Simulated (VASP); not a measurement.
# Y2H2C (P-3m1) in VASP: notebook, part 3 of 3

VASP 6.6.1. The steps go on from the part before.

### 4 Single point, PBEsol (strain +0.000 along x and y, -0.080 along z)

INCAR

```
  PREC = Accurate
  ENCUT = 520
  EDIFF = 1E-7
  ISMEAR = 0
  SIGMA = 0.15
  LREAL = F
  LASPH = T
  NELM = 60
  ALGO = Normal
  ISIF = 2
  LWAVE = F
  LCHARG = F
  GGA = PS
  NBANDS = 22
```

KPOINTS

```
regular mesh
0
Gamma
  18 18 8
```

POSCAR

```
Y2H2C
1.0
    3.6555989322      0.0000000000      0.0000000000
   -1.8277994661      3.1658415413      0.0000000000
    0.0000000000      0.0000000000      5.5175160000
Y H C
2 2 1
Direct
    0.3333333333      0.6666666667      0.2265000000
    0.6666666667      0.3333333333      0.7735000000
    0.3333333333      0.6666666667      0.6070000000
    0.6666666667      0.3333333333      0.3930000000
    0.0000000000      0.0000000000      0.0000000000
```

Potentials or basis: VASP PAW PBE potentials, release 64 (Y_sv, H, C).

Run with:

```sh
cat potpaw_PBE.64/Y_sv/POTCAR potpaw_PBE.64/H/POTCAR potpaw_PBE.64/C/POTCAR > POTCAR
mpirun -np 1 vasp_std > vasp.out
```

OUTCAR:

```text
PREC = Accurate
   ENCUT = 520
   EDIFF = 1E-7
   ISMEAR = 0
   LREAL = F
   LASPH = T
   NELM = 60
   ISIF = 2
   GGA = PS

 ion  position               nearest neighbor table
   1  0.333  0.667  0.227-   3 2.10   4 2.30   4 2.30   4 2.30   5 2.45   5 2.45   5 2.45   2 3.27
                             2 3.27   2 3.27   2 3.68   2 3.68   2 3.68
   2  0.667  0.333  0.773-   4 2.10   3 2.30   3 2.30   3 2.30   5 2.45   5 2.45   5 2.45   1 3.27
                             1 3.27   1 3.27   1 3.68   1 3.68   1 3.68
   3  0.333  0.667  0.607-   1 2.10   2 2.30   2 2.30   2 2.30
   4  0.667  0.333  0.393-   2 2.10   1 2.30   1 2.30   1 2.30
   5  0.000  0.000  0.000-   1 2.45   2 2.45   1 2.45   2 2.45   2 2.45   1 2.45

  LATTYP: Found a hexagonal cell.
 ALAT       =     3.6555989322
 C/A-ratio  =     1.5093329718

  Lattice vectors:

 A1 = (   3.6555989322,   0.0000000000,   0.0000000000)
 A2 = (  -1.8277994661,   3.1658415413,   0.0000000000)
 A3 = (   0.0000000000,   0.0000000000,   5.5175160000)

Analysis of symmetry for initial positions (statically):
=====================================================================
 Subroutine PRICEL returns:
 Original cell was already a primitive cell.

 Routine SETGRP: Setting up the symmetry group for a
 hexagonal supercell.

 Subroutine GETGRP returns: Found 12 space group operations
 (whereof 12 operations were pure point group operations)
 out of a pool of 24 trial point group operations.

The static configuration has the point symmetry D_3d.

Analysis of symmetry for dynamics (positions and initial velocities):
=====================================================================
 Subroutine PRICEL returns:
 Original cell was already a primitive cell.

 Routine SETGRP: Setting up the symmetry group for a
 hexagonal supercell.

 Subroutine GETGRP returns: Found 12 space group operations
 (whereof 12 operations were pure point group operations)
 out of a pool of 24 trial point group operations.

[... 127 lines left out ...]
  volume/ion in A,a.u.               =      12.77        86.18
  Fermi-wavevector in a.u.,A,eV,Ry     =   1.243742  2.350332 21.046783  1.546895
  Thomas-Fermi vector in A             =   2.378040
   LORBIT       =      0    0 simple, 1 ext, 2 COOP (PROOUT), +10 PAW based schemes
   GGA     = PS    functional components
   LHFCALC =     F    Hartree Fock is set to
   AEXX    =    0.0000 exact exchange contribution
   IVDW    =     0    specifies the selected vdW correction
   LEPSILON=     F    determine dielectric tensor
   LRPA    =     F    only Hartree local field effects (RPA)
 non-spin polarized calculation
 Gauss-broadening in eV      SIGMA  =   0.15
  energy-cutoff  :      520.00
  volume of cell :       63.85
 maximum number of plane-waves:      1744
   NGX = 13   NGY = 13   NGZ = 21

 number of electron      28.0000000 magnetization

 Free energy of the ion-electron system (eV)
  ---------------------------------------------------
  ext. energy  EPLUGINS =         0.00000000
  ---------------------------------------------------
  free energy    TOTEN  =       -32.55328248 eV

  energy without entropy =      -32.54632625  energy(sigma->0) =      -32.54980437

 E-fermi :   3.2716     XC(G=0): -10.6909

 val. band max:        3.2583669665   @ k =   0.0000   0.0000   0.2500
 cond. band min:       3.2738470395   @ k =   0.4444  -0.0000   0.1250
 fundamental gap:      0.0154800730
 Fermi energy:         3.2716009313

 k-point     1 :       0.0000    0.0000    0.0000
  band No.  band energies     occupation
      1     -37.6917      2.00000
      2     -37.5543      2.00000
      3     -18.3488      2.00000
      4     -17.6024      2.00000
      5     -17.6024      2.00000
      6     -17.4565      2.00000
[... 589 lines left out ...]
     21       9.8689      0.00000
     22      10.2697      0.00000

 [... further k-points ...]

------------------------ aborting loop because EDIFF is reached ----------------------------------------

  FORCE on cell =-STRESS in cart. coord.  units (eV):
  Direction    XX          YY          ZZ          XY          YZ          ZX
  --------------------------------------------------------------------------------------
  -------------------------------------------------------------------------------------
  Total        1.0911324      1.0911324      6.6332913     -0.0000000      0.0000000      0.0000000
  in kB       27.3776842     27.3776842    166.4364091     -0.0000000      0.0000000      0.0000000
  external PRESSURE =      73.7305925 kB  Pullay stress =       0.0000000 kB

 VOLUME and BASIS-vectors are now :
 -----------------------------------------------------------------------------
  energy-cutoff  :      520.00
  volume of cell :       63.85
      direct lattice vectors                 reciprocal lattice vectors
     3.655598932  0.000000000  0.000000000     0.273552985  0.157935890  0.000000000
    -1.827799466  3.165841541  0.000000000     0.000000000  0.315871779  0.000000000
     0.000000000  0.000000000  5.517516000     0.000000000  0.000000000  0.181240979

 POSITION                                       TOTAL-FORCE (eV/Angst)
 -----------------------------------------------------------------------------------
     -0.00000      2.11056      1.24972        -0.000000     -0.000000      0.516832
      1.82780      1.05528      4.26780         0.000000      0.000000     -0.516832
     -0.00000      2.11056      3.34913         0.000000     -0.000000      0.457608
      1.82780      1.05528      2.16838         0.000000      0.000000     -0.457608
      0.00000      0.00000      0.00000         0.000000      0.000000      0.000000
 -----------------------------------------------------------------------------------
    total drift:                                0.000000     -0.000000      0.000000

  FREE ENERGIE OF THE ION-ELECTRON SYSTEM (eV)
  ---------------------------------------------------
  free  energy   TOTEN  =       -32.5532824838 eV

  energy  without entropy=      -32.5463262495  energy(sigma->0) =      -32.54980437
```

stdout:

```text
POSCAR found type information on POSCAR Y H C
 POSCAR found :  3 types and       5 ions
 scaLAPACK will be used
 -----------------------------------------------------------------------------
|                                                                             |
|                                                                             |
|     You enforced a specific xc type in the INCAR file but a different       |
|     I HOPE YOU KNOW WHAT YOU ARE DOING!                                     |
|                                                                             |
 -----------------------------------------------------------------------------

 LDA part: xc-table for (Slater+PW92), standard interpolation
 POSCAR, INCAR and KPOINTS ok, starting setup
 FFT: planning ... GRIDC
 FFT: planning ... GRID_SOFT
 FFT: planning ... GRID
 WAVECAR not read
 entering main loop
```

Run time: 2.8 min. Hardware: 1 thread of Intel Xeon 6975P-C (Granite Rapids), shared host; peak memory 0.48 GiB.

What came out:

```
Free energy            : -32.5533 eV
Pressure               : 7.4 GPa
Largest force          : 0.517 eV/Å
Band gap on the k mesh : zero (bands 14 and 15 overlap by 1.22 eV)
```

Forces on the atoms (eV/Å):
```
Y    0.000  0.000  0.517
Y    0.000  0.000 -0.517
H    0.000  0.000  0.458
H    0.000  0.000 -0.458
C    0.000  0.000  0.000
```

Caveat: the cell differs from its parent crystal (strain +0.000 along x and y, -0.080 along z); the stress differs along the axes, from 3 to 17 GPa; the PAW data sets were made with another functional, which shifts forces and pressure a little.

### 5 Single point, PBEsol (strain -0.040 along x and y, +0.000 along z)

INCAR

```
PREC = Accurate ; ENCUT = 520
EDIFF = 1E-6 ; ISMEAR = 0
SIGMA = 0.15 ; LREAL = F
LASPH = T ; NELM = 80
ALGO = Normal ; ISIF = 2
LWAVE = F ; LCHARG = T
GGA = PS ; LELF = T
LVHAR = T ; NBANDS = 22
```

KPOINTS is that of step 4.

Edit POSCAR of step 4 so:

```diff
@@ -2,5 +2,5 @@
 1.0
-    3.6555989322      0.0000000000      0.0000000000
-   -1.8277994661      3.1658415413      0.0000000000
-    0.0000000000      0.0000000000      5.5175160000
+    3.5093749749      0.0000000000      0.0000000000
+   -1.7546874874      3.0392078797      0.0000000000
+    0.0000000000      0.0000000000      5.9973000000
 Y H C
```

Run with:

```sh
cat potpaw_PBE.64/Y_sv/POTCAR potpaw_PBE.64/H/POTCAR potpaw_PBE.64/C/POTCAR > POTCAR
mpirun -np 1 vasp_std > vasp.out
```

It took 2.6 min on 1 thread of Intel Xeon 6975P-C (Granite Rapids), shared host; peak memory 0.49 GiB.

It converged, with:

```
Free energy            : -32.6754 eV
Pressure               : 6.8 GPa
Largest force          : 0.053 eV/Å
Band gap on the k mesh : zero (bands 14 and 15 overlap by 1.22 eV)
```

Forces on the atoms (eV/Å):
```
Y    0.000  0.000  0.053
Y    0.000  0.000 -0.053
H    0.000  0.000  0.002
H    0.000  0.000 -0.002
C    0.000  0.000  0.000
```

Stress tensor (GPa, compression positive):
```
9.17 0.00 0.00
0.00 9.17 0.00
0.00 0.00 1.99
```

Levels at points of the mesh, in eV from the Fermi level:
```csv
k point,band 12,band 13,band 14,band 15,band 16,band 17
"(0.00, 0.00, 0.00)",-0.42,-0.42,0.99,2.43,3.22,3.22
"(0.50, 0.00, 0.00)",-1.44,-0.58,-0.44,-0.23,4.73,5.09
"(0.00, 0.00, 0.50)",-1.43,-0.51,-0.51,2.87,2.87,4.71
"(0.50, 0.00, 0.50)",-2.49,-0.57,-0.26,0.69,2.95,4.08
```

Caveat: the cell differs from its parent crystal (strain -0.040 along x and y, +0.000 along z); the stress differs along the axes, from 2 to 9 GPa; the PAW data sets were made with another functional, which shifts forces and pressure a little.

### 6 The runs side by side

| cell | gap on the mesh (eV) | pressure (GPa) | largest force (eV/Å) |
| --- | --- | --- | --- |
| a = 3.509, b = 3.509, c = 5.757 Å, angles 90.0, 90.0, 120.0°, 5 atoms | none | 12.9 | 0.60 |
| a = 3.363, b = 3.363, c = 6.477 Å, angles 90.0, 90.0, 120.0°, 5 atoms | none | 8.3 | 0.57 |
| a = 3.656, b = 3.656, c = 5.518 Å, angles 90.0, 90.0, 120.0°, 5 atoms | none | 7.4 | 0.52 |
| a = 3.509, b = 3.509, c = 5.997 Å, angles 90.0, 90.0, 120.0°, 5 atoms | none | 6.8 | 0.05 |

Alike in all rows: task single point; level PBEsol; potentials or basis VASP PAW PBE potentials, release 64 (Y_sv, H, C); no spin polarisation; k mesh 18 × 18 × 8; cutoff (eV) 520; smearing gaussian 0.15 eV.

Caveats: the PAW data sets were made with another functional, which shifts forces and pressure a little; the cell stands under pressure (at least some runs); the stress differs along the axes, from -9 to 17 GPa (at least some runs); the stress differs along the axes, from 3 to 17 GPa (at least some runs); the stress differs along the axes, from 2 to 9 GPa (at least some runs).

Total energies depend on the potentials used, so only differences within one code and one set of settings carry meaning.

The gap in the log of VASP goes by the Fermi energy; the results here count the filled bands.